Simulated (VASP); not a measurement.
# HgSe (Tiemannite): input slips in a relaxation and what they do, part 2 of 2

Aim: see how common mistakes in a VASP relaxation show up, on HgSe (Tiemannite). The starting structure is a measured crystal structure from the Crystallography Open Database. The first relaxation on each setting starts from this cell expanded by 3 % in volume.

VASP 6.6.1.

Results so far: reference 29.01 Å³ an atom; a k mesh far too coarse 31.89 Å³ an atom.

### Step 5. Relaxation with a functional's name that the tag doesn't take

Level of this step: the functional as typed; plane waves and PAW (Hg, Se) (VASP).

A slip made on purpose: a functional's name that the tag doesn't take. Against step 2 the input has GGA = PBESOL (also changed: NELM).

INCAR

```
SYSTEM = HgSe
PREC = Accurate
ENCUT = 450
EDIFF = 1E-06
NELM = 60
ISMEAR = 1
SIGMA = 0.15
LREAL = .FALSE.
ALGO = Normal
GGA = PBESOL
NBANDS = 15
LORBIT = 11
LWAVE = .FALSE.
LCHARG = .FALSE.
KPAR = 4
IBRION = 2
NSW = 50
ISIF = 3
EDIFFG = -0.004
```

POSCAR

```
HgSe
1.0
    0.0000000000      3.0721207708      3.0721207708
    3.0721207708      0.0000000000      3.0721207708
    3.0721207708      3.0721207708      0.0000000000
Hg Se
1 1
Direct
    0.0000000000      0.0000000000      0.0000000000
    0.7500000000      0.7500000000      0.7500000000
```

KPOINTS

```
Automatic mesh
0
Gamma
12 12 12
0 0 0
```

PAW data sets: Hg and Se (PBE family, release 64).

Started as:

```
mpirun -np 4 vasp_std
```

Output:

```text
[banner, memory and clock lines left out]
running    4 mpi-ranks, on    1 nodes
[...]
|                                                                             |
|     EEEEEEE  RRRRRR   RRRRRR   OOOOOOO  RRRRRR      ###     ###     ###     |
|     E        R     R  R     R  O     O  R     R     ###     ###     ###     |
|     E        R     R  R     R  O     O  R     R     ###     ###     ###     |
|     EEEEE    RRRRRR   RRRRRR   O     O  RRRRRR       #       #       #      |
|     E        R   R    R   R    O     O  R   R                               |
|     E        R    R   R    R   O     O  R    R      ###     ###     ###     |
|     EEEEEEE  R     R  R     R  OOOOOOO  R     R     ###     ###     ###     |
|                                                                             |
|     Error: One of the selected functionals does not exist.                  |
|                                                                             |
|       ---->  I REFUSE TO CONTINUE WITH THIS SICK JOB ... BYE!!! <----       |
|                                                                             |

1
1
1
1
```

Wall time 3.8 s (4 MPI ranks of AMD EPYC 7R43, shared host).

VASP stopped with this message: “Error: One of the selected functionals does not exist”.

### Step 6. Relaxation with too few electronic steps

A slip made on purpose: too few electronic steps. Against step 2 the input has NELM = 4 (also changed: NSW).

INCAR

```
SYSTEM = HgSe
PREC = Accurate
ENCUT = 450
EDIFF = 1E-06
NELM = 4
ISMEAR = 1
SIGMA = 0.15
LREAL = .FALSE.
ALGO = Normal
GGA = PS
NBANDS = 15
LORBIT = 11
LWAVE = .FALSE.
LCHARG = .FALSE.
KPAR = 4
IBRION = 2
NSW = 30
ISIF = 3
EDIFFG = -0.004
```

POSCAR is that of step 5.

KPOINTS is that of step 5.

Started as:

```
mpirun -np 4 vasp_std
```

Output:

```text
[... set-up lines as in an earlier step ...]
 entering main loop
       N       E                     dE             d eps       ncg     rms          rms(c)
[... 4 cycles as in an earlier step ...]
 -----------------------------------------------------------------------------
|                                                                             |
|           W    W    AA    RRRRR   N    N  II  N    N   GGGG   !!!           |
|           W    W   A  A   R    R  NN   N  II  NN   N  G    G  !!!           |
|           W    W  A    A  R    R  N N  N  II  N N  N  G       !!!           |
|           W WW W  AAAAAA  RRRRR   N  N N  II  N  N N  G  GGG   !            |
|           WW  WW  A    A  R   R   N   NN  II  N   NN  G    G                |
|           W    W  A    A  R    R  N    N  II  N    N   GGGG   !!!           |
|                                                                             |
|     The electronic self-consistency was not achieved in the given           |
|     number of steps (NELM). The forces and other quantities evaluated       |
[...]
3 F= -.46890329E+01 E0= -.46890939E+01  d E =0.432426E+00
   4 F= -.46816243E+01 E0= -.46816860E+01  d E =0.439835E+00
   5 F= -.47800927E+01 E0= -.47801694E+01  d E =0.341367E+00
   6 F= -.48023616E+01 E0= -.48024484E+01  d E =0.319098E+00
   7 F= -.48077988E+01 E0= -.48078915E+01  d E =0.313660E+00
   8 F= -.48091803E+01 E0= -.48092760E+01  d E =0.312279E+00
   9 F= -.48095457E+01 E0= -.48096429E+01  d E =0.311914E+00
  10 F= -.48096483E+01 E0= -.48097464E+01  d E =0.311811E+00
  11 F= -.48096796E+01 E0= -.48097781E+01  d E =0.311780E+00
  12 F= -.48096903E+01 E0= -.48097890E+01  d E =0.311769E+00
  13 F= -.48096947E+01 E0= -.48097935E+01  d E =0.311765E+00
  14 F= -.48096964E+01 E0= -.48097952E+01  d E =0.311763E+00
  15 F= -.48096972E+01 E0= -.48097960E+01  d E =0.311762E+00
  16 F= -.48096975E+01 E0= -.48097964E+01  d E =0.311762E+00
  17 F= -.48096977E+01 E0= -.48097965E+01  d E =0.311762E+00
  18 F= -.48096977E+01 E0= -.48097966E+01  d E =0.311762E+00
  19 F= -.48096978E+01 E0= -.48097966E+01  d E =0.311762E+00
  20 F= -.48097032E+01 E0= -.48098025E+01  d E =-.542774E-05
 trial-energy change:   -0.000005  1 .order   -0.000010   -0.000013   -0.000006
 step:   1.5706(harm=  1.5706)  dis= 0.00000  next Energy=    -4.809710 (dE=-0.125E-04)
 reached required accuracy - stopping structural energy minimisation
```

It took 75 s on 4 MPI ranks; peak memory 0.74 GiB.

From OUTCAR (step 6):

```text
  Total        0.0072904      0.0072904      0.0072904      0.0000000      0.0000000     -0.0000000
  in kB        0.2012539      0.2012539      0.2012539      0.0000000      0.0000000     -0.0000000
  external PRESSURE =       0.2012539 kB  Pullay stress =       0.0000000 kB

 POSITION                                       TOTAL-FORCE (eV/Angst)
 -----------------------------------------------------------------------------------
      0.00000      0.00000     -0.00000         0.000000     -0.000000      0.000000
      4.60950      4.60950      4.60950        -0.000000      0.000000     -0.000000
 -----------------------------------------------------------------------------------
    total drift:                               -0.000000     -0.000000     -0.000000

  FREE ENERGIE OF THE ION-ELECTRON SYSTEM (eV)
  ---------------------------------------------------
  free  energy   TOTEN  =        -4.8097031794 eV

  energy  without entropy=       -4.8100010891  energy(sigma->0) =       -4.80980248

[... 2 parts as in an earlier step ...]

[... 2 further parts left out ...]
[key lines of the parts left out:]
E-fermi :   1.3452
```

Logs of long relaxations may skip ionic steps without a mark.

The search for the minimum reports success, but an electronic loop had used up its NELM cycles before it reached EDIFF, so the run counts as unconverged.

### Step 7. Comparison

```
                                          run            ended  volume (Å³/atom)  change (%)  bulk modulus (GPa)  pressure left (GPa)  core minutes
                                    reference        converged            29.015           -                51.4                -0.01          0.92
                         a cutoff far too low  stopped by VASP                 -           -                   -                    -         0.413
                      a k mesh far too coarse        converged            31.892        9.92                36.9                 0.02         0.187
a functional's name that the tag doesn't take  stopped by VASP                 -           -                   -                    -         0.253
                     too few electronic steps    not converged                 -           -                   -                    -           5.0
```

Core minutes are wall time times ranks, summed over the relaxations behind a row (those for a bulk modulus apart), on shared hosts.

### Step 8. Outcome

| Item | Value |
| --- | --- |
| volume of the reference | 29.01 Å³/atom |
| volume against the reference, a k mesh far too coarse | +9.92 % |
| run with a cutoff far too low | stopped by VASP |
| run with a functional's name that the tag doesn't take | stopped by VASP |
| run with too few electronic steps | not converged |

VASP stopped by itself in the runs with a cutoff far too low and a functional's name that the tag doesn't take. The run with too few electronic steps didn't converge. Finished, but with signs in the output that stand out against the reference: a k mesh far too coarse, with the volume changed by +9.9 % (signs: 4.5 GPa at the first ionic step (reference: 0.0 GPa) and a large entropy term in the energy). Further runs on this material are not shown.

[Lines on the potential files, build, host, timing and source positions are cut from VASP's logs without a mark.]

[Logs are printed without paths, hosts, clocks, repeated set-up lines and the standing remarks that a program may print on its own settings, such as how far it seeks lower states.]

[Hosts, paths, dates, database ids (printed as entryN), source tags and the programs' standing remarks are cut or masked in the printed files.]
